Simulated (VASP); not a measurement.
# CsGeBr3 (R3m) in VASP: a series of runs

The runs below take CsGeBr3 through single point, with PBEsol.

All numbers are computed with VASP 6.6.1; they aren't measurements. Logs are shortened: lines on timing, memory, paths and dates and some standing lists are left out, and cuts for length are marked.

### Step 1. The cell of the first run

It takes space group R3m (No. 160, trigonal). The conventional cell has a = 7.939 Å, b = 7.939 Å, c = 10.005 Å, α = 90.00°, β = 90.00°, γ = 120.00°. Within 5.2 Å of Cs (site symmetry 3m) lie 12 Br at 3.97 to 4.09 Å and 7 Ge at 4.26 to 5.18 Å. Within 3.1 Å of Ge (site symmetry 3m) lie 3 Br at 2.33 Å. Br (site symmetry m) has 1 Ge at 2.33 Å within 3.1 Å.

### Step 2. Single point, PBEsol (all Ge atoms moved -0.500 Å, as atom 2 along Cartesian [0 0 1])

INCAR reads:

```
SYSTEM = CsGeBr3
ALGO = Normal
EDIFF = 1E-7
ENCUT = 520
GGA = PS
ISIF = 2
ISMEAR = 0
LASPH = .TRUE.
LCHARG = .FALSE.
LREAL = .FALSE.
LWAVE = .FALSE.
NBANDS = 30
NELM = 80
PREC = Accurate
SIGMA = 0.05
```

KPOINTS reads:

```
k-points
0
G
  6 6 6
  0 0 0
```

POSCAR reads:

```
CsGeBr3
1.0
    3.9692828316      2.2916665113      3.3349688208
   -3.9692828316      2.2916665113      3.3349688208
    0.0000000000     -4.5833330226      3.3349688208
Cs Ge Br
1 1 3
Direct
    0.0013040400      0.0013040400      0.0013040400
    0.4271074303      0.4271074303      0.4271074303
    0.0286681300      0.5054724600      0.5054724600
    0.5054724600      0.5054724600      0.0286681300
    0.5054724600      0.0286681300      0.5054724600
```

Potentials or basis: VASP PAW PBE potentials, release 64 (Cs_sv, Ge_d, Br).

Launch:

```
$ cat potpaw_PBE.64/Cs_sv/POTCAR potpaw_PBE.64/Ge_d/POTCAR potpaw_PBE.64/Br/POTCAR > POTCAR
$ mpirun -np 1 vasp_std > vasp.out
```

OUTCAR:

```text
SYSTEM = CsGeBr3
   EDIFF = 1E-7
   ENCUT = 520
   GGA = PS
   ISIF = 2
   ISMEAR = 0
   LASPH = .TRUE.
   LREAL = .FALSE.
   NELM = 80
   PREC = Accurate

 ion  position               nearest neighbor table
   1  0.001  0.001  0.001-
   2  0.427  0.427  0.427-   4 2.33   3 2.33   5 2.33
   3  0.029  0.505  0.505-   2 2.33
   4  0.505  0.505  0.029-   2 2.33
   5  0.505  0.029  0.505-   2 2.33

  LATTYP: Found a trigonal (rhomboedric) cell.
 ALAT       =     5.6682412292
 COS(alpha) =     0.0192519852

  Lattice vectors:

 A1 = (   3.9692828316,   2.2916665113,   3.3349688208)
 A2 = (  -3.9692828316,   2.2916665113,   3.3349688208)
 A3 = (   0.0000000000,  -4.5833330226,   3.3349688208)

Analysis of symmetry for initial positions (statically):
=====================================================================
 Subroutine PRICEL returns:
 Original cell was already a primitive cell.

 Routine SETGRP: Setting up the symmetry group for a
 trigonal (rhombohedral) supercell.

 Subroutine GETGRP returns: Found  6 space group operations
 (whereof  6 operations were pure point group operations)
 out of a pool of 12 trial point group operations.

The static configuration has the point symmetry C_3v.

Analysis of symmetry for dynamics (positions and initial velocities):
=====================================================================
 Subroutine PRICEL returns:
 Original cell was already a primitive cell.

 Routine SETGRP: Setting up the symmetry group for a
 trigonal (rhombohedral) supercell.

 Subroutine GETGRP returns: Found  6 space group operations
 (whereof  6 operations were pure point group operations)
 out of a pool of 12 trial point group operations.

The dynamic configuration has the point symmetry C_3v.

 Subroutine INISYM returns: Found  6 space group operations
 (whereof  6 operations are pure point group operations),
 and found     1 'primitive' translations

----------------------------------------------------------------------------------------

                                     Primitive cell

  volume of cell :     182.0147

  direct lattice vectors                    reciprocal lattice vectors
     3.969282832  2.291666511  3.334968821     0.125967340  0.072727278  0.099950959
    -3.969282832  2.291666511  3.334968821    -0.125967340  0.072727278  0.099950959
     0.000000000 -4.583333023  3.334968821     0.000000000 -0.145454555  0.099950959

  length of vectors
     5.668241229  5.668241229  5.668241229     0.176485756  0.176485756  0.176485756

  position of ions in fractional coordinates (direct lattice)
     0.001304040  0.001304040  0.001304040
     0.427107430  0.427107430  0.427107430
     0.028668130  0.505472460  0.505472460
     0.505472460  0.505472460  0.028668130
     0.505472460  0.028668130  0.505472460

  ion indices of the primitive-cell ions
   primitive index   ion index
                 1           1
                 2           2
                 3           3
                 4           4
                 5           5

----------------------------------------------------------------------------------------

 KPOINTS: k-points

Automatic generation of k-mesh.
 Grid dimensions read from file:
 generate k-points for:    6    6    6

 Generating k-lattice:

  Cartesian coordinates                     Fractional coordinates (reciprocal lattice)
     0.020994557  0.012121213  0.016658493     0.166666667 -0.000000000 -0.000000000
    -0.020994557  0.012121213  0.016658493    -0.000000000  0.166666667 -0.000000000
     0.000000000 -0.024242426  0.016658493    -0.000000000 -0.000000000  0.166666667

  Length of vectors
     0.029414293  0.029414293  0.029414293

  Shift w.r.t. Gamma in fractional coordinates (k-lattice)
     0.000000000  0.000000000  0.000000000

 Subroutine IBZKPT returns following result:
 ===========================================

 Found     32 irreducible k-points:

 Following reciprocal coordinates:
            Coordinates               Weight
  0.000000  0.000000  0.000000      1.000000
  0.166667  0.000000 -0.000000      6.000000
  0.333333  0.000000 -0.000000      6.000000
  0.500000  0.000000 -0.000000      3.000000
  0.166667  0.166667 -0.000000      6.000000
  0.333333  0.166667 -0.000000     12.000000
[... 16 lines left out ...]
  0.500000  0.500000  0.166667      6.000000
 -0.333333  0.500000  0.166667     12.000000
 [... further k-points ...]
   k-points           NKPTS =     32   k-points in BZ     NKDIM =     32   number of bands    NBANDS=     30
   number of dos      NEDOS =    301   number of ions     NIONS =      5
   total plane-waves  NPLWV =  74088
   dimension x,y,z NGX =    42 NGY =   42 NGZ =   42
   dimension x,y,z NGXF=    84 NGYF=   84 NGZF=   84
   ions per type =               1   1   3
   NGX,Y,Z   is equivalent  to a cutoff of  12.32, 12.32, 12.32 a.u.
   NGXF,Y,Z  is equivalent  to a cutoff of  24.64, 24.64, 24.64 a.u.
 SYSTEM =  CsGeBr3
   PREC   = accura    normal or accurate (medium, high low for compatibility)
   ISTART =      0    job   : 0-new  1-cont  2-samecut
   ICHARG =      2    charge: 1-file 2-atom 10-const
   ISPIN  =      1    spin polarized calculation?
   LNONCOLLINEAR =      F non collinear calculations
   LSORBIT =      F    spin-orbit coupling
   LASPH  =      T    aspherical Exc in radial PAW
   ENCUT  =  520.0 eV  38.22 Ry    6.18 a.u.  10.54 10.54 10.54*2*pi/ulx,y,z
   NELM   =     80;   NELMIN=  2; NELMDL= -5     # of ELM steps
   EDIFF  = 0.1E-06   stopping-criterion for ELM
   LREAL  =      F    real-space projection
   EDIFFG = 0.1E-05   stopping-criterion for IOM
   NSW    =      0    number of steps for IOM
   IBRION =     -1    ionic relax: 0-MD 1-quasi-New 2-CG
   NFREE  =      0    steps in history (QN), initial steepest desc. (CG)
   ISIF   =      2    stress and relaxation
   ISYM   =      2    0-nonsym 1-usesym 2-fastsym
   POTIM  = 0.5000    time-step for ionic-motion
   TEBEG  =    0.0;   TEEND  =   0.0 temperature during run
   PSTRESS=    0.0 pullay stress
   NELECT =      44.0000    total number of electrons
   NUPDOWN=      -1.0000    fix difference up-down
   EMIN   =  10.00;   EMAX   =-10.00  energy-range for DOS
   EFERMI =   0.00;   METHOD = LEGACY
   ISMEAR =     0;   SIGMA  =   0.05  broadening in eV -4-tet -1-fermi 0-gaus
   EFERMI_NEDOS =   21; number of points for ismear=-14 and -15
   IALGO  =     38    algorithm
   IMIX   =      4    mixing-type and parameters
     AMIX     =   0.40;   BMIX     =  1.00
     AMIX_MAG =   1.60;   BMIX_MAG =  1.00
  volume/ion in A,a.u.               =      36.40       245.66
  Fermi-wavevector in a.u.,A,eV,Ry     =   1.019820  1.927181 14.150508  1.040033
  Thomas-Fermi vector in A             =   2.153355
   LORBIT       =      0    0 simple, 1 ext, 2 COOP (PROOUT), +10 PAW based schemes
   GGA     = PS    functional components
   LHFCALC =     F    Hartree Fock is set to
   AEXX    =    0.0000 exact exchange contribution
   IVDW    =     0    specifies the selected vdW correction
   LEPSILON=     F    determine dielectric tensor
   LRPA    =     F    only Hartree local field effects (RPA)
 non-spin polarized calculation
 Gauss-broadening in eV      SIGMA  =   0.05
  energy-cutoff  :      520.00
  volume of cell :      182.01
 maximum number of plane-waves:      4918
   NGX = 21   NGY = 21   NGZ = 21

 number of electron      43.9999988 magnetization

 Free energy of the ion-electron system (eV)
  ---------------------------------------------------
  ext. energy  EPLUGINS =         0.00000000
  ---------------------------------------------------
  free energy    TOTEN  =       -16.10131606 eV

  energy without entropy =      -16.10131606  energy(sigma->0) =      -16.10131606

 E-fermi :   2.4870     XC(G=0):  -8.0281

 val. band max:        2.2051330390   @ k =   0.5000   0.5000   0.5000
 cond. band min:       3.1419570033   @ k =   0.5000   0.5000   0.5000
 fundamental gap:      0.9368239643
 Fermi energy:         2.4870449075

 k-point     1 :       0.0000    0.0000    0.0000
  band No.  band energies     occupation
      1     -22.8078      2.00000
      2     -22.8078      2.00000
      3     -22.7373      2.00000
      4     -22.7373      2.00000
      5     -22.7293      2.00000
      6     -20.3528      2.00000
[... 22 lines left out ...]
     29       7.1243      0.00000
     30       7.5012      0.00000

 k-point     2 :       0.1667    0.0000   -0.0000
  band No.  band energies     occupation
      1     -22.8078      2.00000
      2     -22.8077      2.00000
      3     -22.7373      2.00000
      4     -22.7373      2.00000
      5     -22.7293      2.00000
      6     -20.3522      2.00000
[... 22 lines left out ...]
     29       7.0096      0.00000
     30       7.2650      0.00000

 k-point     3 :       0.3333    0.0000   -0.0000
  band No.  band energies     occupation
      1     -22.8078      2.00000
      2     -22.8075      2.00000
      3     -22.7373      2.00000
      4     -22.7372      2.00000
      5     -22.7294      2.00000
      6     -20.3511      2.00000
[... 22 lines left out ...]
     29       6.6980      0.00000
     30       7.0387      0.00000

 k-point     4 :       0.5000    0.0000   -0.0000
  band No.  band energies     occupation
      1     -22.8079      2.00000
      2     -22.8073      2.00000
      3     -22.7374      2.00000
      4     -22.7372      2.00000
      5     -22.7294      2.00000
      6     -20.3505      2.00000
[... 616 lines left out ...]
     29       6.9069      0.00000
     30       7.1284      0.00000

 k-point    23 :       0.5000    0.5000    0.1667
  band No.  band energies     occupation
      1     -22.8075      2.00000
      2     -22.8071      2.00000
      3     -22.7372      2.00000
      4     -22.7371      2.00000
      5     -22.7294      2.00000
      6     -20.3483      2.00000
[... 22 lines left out ...]
     29       6.9115      0.00000
     30       7.0436      0.00000

 k-point    24 :      -0.3333    0.5000    0.1667
  band No.  band energies     occupation
      1     -22.8075      2.00000
      2     -22.8072      2.00000
      3     -22.7372      2.00000
      4     -22.7371      2.00000
      5     -22.7294      2.00000
      6     -20.3487      2.00000
[... 22 lines left out ...]
     29       6.9553      0.00000
     30       7.1595      0.00000

 [... further k-points ...]

------------------------ aborting loop because EDIFF is reached ----------------------------------------

  FORCE on cell =-STRESS in cart. coord.  units (eV):
  Direction    XX          YY          ZZ          XY          YZ          ZX
  --------------------------------------------------------------------------------------
  -------------------------------------------------------------------------------------
  Total        4.5920925      4.5920925      2.4133920      0.0000000      0.0000000     -0.0000000
  in kB       40.4217130     40.4217130     21.2437882      0.0000000      0.0000000     -0.0000000
  external PRESSURE =      34.0290714 kB  Pullay stress =       0.0000000 kB

 VOLUME and BASIS-vectors are now :
 -----------------------------------------------------------------------------
  energy-cutoff  :      520.00
  volume of cell :      182.01
      direct lattice vectors                 reciprocal lattice vectors
     3.969282832  2.291666511  3.334968821     0.125967340  0.072727278  0.099950959
    -3.969282832  2.291666511  3.334968821    -0.125967340  0.072727278  0.099950959
     0.000000000 -4.583333023  3.334968821     0.000000000 -0.145454555  0.099950959

 POSITION                                       TOTAL-FORCE (eV/Angst)
 -----------------------------------------------------------------------------------
      0.00000      0.00000      0.01305         0.000000      0.000000     -0.052988
      0.00000      0.00000      4.27317         0.000000      0.000000      3.660455
     -1.89257     -1.09268      3.46708        -1.425325     -0.822912     -1.202489
      0.00000      2.18535      3.46708         0.000000      1.645824     -1.202489
      1.89257     -1.09268      3.46708         1.425325     -0.822912     -1.202489
 -----------------------------------------------------------------------------------
    total drift:                                0.000000      0.000007     -0.002903

  FREE ENERGIE OF THE ION-ELECTRON SYSTEM (eV)
  ---------------------------------------------------
  free  energy   TOTEN  =       -16.1013160564 eV

  energy  without entropy=      -16.1013160564  energy(sigma->0) =      -16.10131606
```

It took 4.2 min on 1 thread of Intel Xeon 6975P-C (Granite Rapids), shared host; peak memory 0.36 GiB.

Results:

```yaml
Free_energy: -16.1013 eV
Pressure: 3.4 GPa
Largest_force: 3.660 eV/Å
Band_gap_on_the_k_mesh: 0.94 eV
```

Forces in eV/Å, atoms in the order of the input:
```
Cs   0.000  0.000 -0.053
Ge   0.000  0.000  3.660
Br  -1.425 -0.823 -1.202
Br   0.000  1.646 -1.202
Br   1.425 -0.823 -1.202
```

Levels at points of the mesh, in eV from the valence-band top:
```
           k point  band 20  band 21  band 22  band 23  band 24  band 25
(0.00, 0.00, 0.00)    -3.39    -3.39    -2.29     1.55     2.23     2.69
(0.50, 0.00, 0.00)    -3.50    -3.49    -1.28     2.22     3.12     3.37
(0.50, 0.50, 0.00)    -3.60    -2.98    -0.47     1.53     2.74     3.61
(0.50, 0.50, 0.50)    -3.00    -2.92     0.00     0.94     1.99     1.99
```

Caveat: the cell differs from its parent crystal (all Ge atoms moved -0.500 Å, as atom 2 along Cartesian [0 0 1]); the cell stands under pressure; the PAW data sets were made with another functional, which shifts forces and pressure a little; spin-orbit coupling is left out, which moves the levels of the heavy elements. A k mesh can miss the band edges.

### Step 3. Single point, PBEsol (all Ge atoms moved +0.375 Å, as atom 2 along Cartesian [0 0 1])

INCAR reads:

```
SYSTEM = CsGeBr3
  ALGO = Normal
  EDIFF = 1E-7
  ENCUT = 520
  GGA = PS
  ISIF = 2
  ISMEAR = 0
  LASPH = .True.
  LCHARG = .True.
  LELF = .True.
  LREAL = .False.
  LVHAR = .True.
  LWAVE = .False.
  NBANDS = 30
  NELM = 100
  PREC = Accurate
  SIGMA = 0.05
```

KPOINTS reads:

```
k-points
0
Gamma
  6 6 6
  0 0 0
```

POSCAR, as its differences from that of step 2:

```diff
@@ -9,3 +9,3 @@
     0.0013040400      0.0013040400      0.0013040400
-    0.4271074303      0.4271074303      0.4271074303
+    0.5145645198      0.5145645198      0.5145645198
     0.0286681300      0.5054724600      0.5054724600
```

Potentials or basis: VASP PAW PBE potentials, release 64 (Cs_sv, Ge_d, Br).

Launch:

```
$ cat potpaw_PBE.64/Cs_sv/POTCAR potpaw_PBE.64/Ge_d/POTCAR potpaw_PBE.64/Br/POTCAR > POTCAR
$ mpirun -np 1 vasp_std > vasp.out
```

Wall time 3.7 min (1 thread of Intel Xeon 6975P-C (Granite Rapids), shared host); peak memory 0.36 GiB.

It converged, with:

| Item | Value |
| --- | --- |
| Free energy | -16.8732 eV |
| Pressure | -2.0 GPa |
| Largest force | 0.352 eV/Å |
| Band gap on the k mesh | 1.00 eV |

Forces in eV/Å, atoms in the order of the input:
```
Cs   0.000  0.000  0.026
Ge   0.000  0.000 -0.352
Br  -0.038 -0.022  0.109
Br   0.000  0.044  0.109
Br   0.038 -0.022  0.109
```

Stress tensor (GPa, compression positive):
```
-1.80  0.00  0.00
 0.00 -1.80  0.00
 0.00  0.00 -2.50
```

Levels at points of the mesh, in eV from the valence-band top:
```csv
k point,band 20,band 21,band 22,band 23,band 24,band 25
"(0.00, 0.00, 0.00)",-1.77,-1.63,-1.63,3.42,4.34,4.34
"(0.50, 0.00, 0.00)",-1.95,-1.78,-1.32,1.88,4.95,4.96
"(0.50, 0.50, 0.00)",-2.09,-1.32,-0.60,1.48,1.53,4.71
"(0.50, 0.50, 0.50)",-1.31,-1.31,0.00,1.00,1.00,1.19
```

Caveat: the cell differs from its parent crystal (all Ge atoms moved +0.375 Å, as atom 2 along Cartesian [0 0 1]); the PAW data sets were made with another functional, which shifts forces and pressure a little; spin-orbit coupling is left out, which moves the levels of the heavy elements. A k mesh can miss the band edges.

(Part 1 of 2 ends here.)
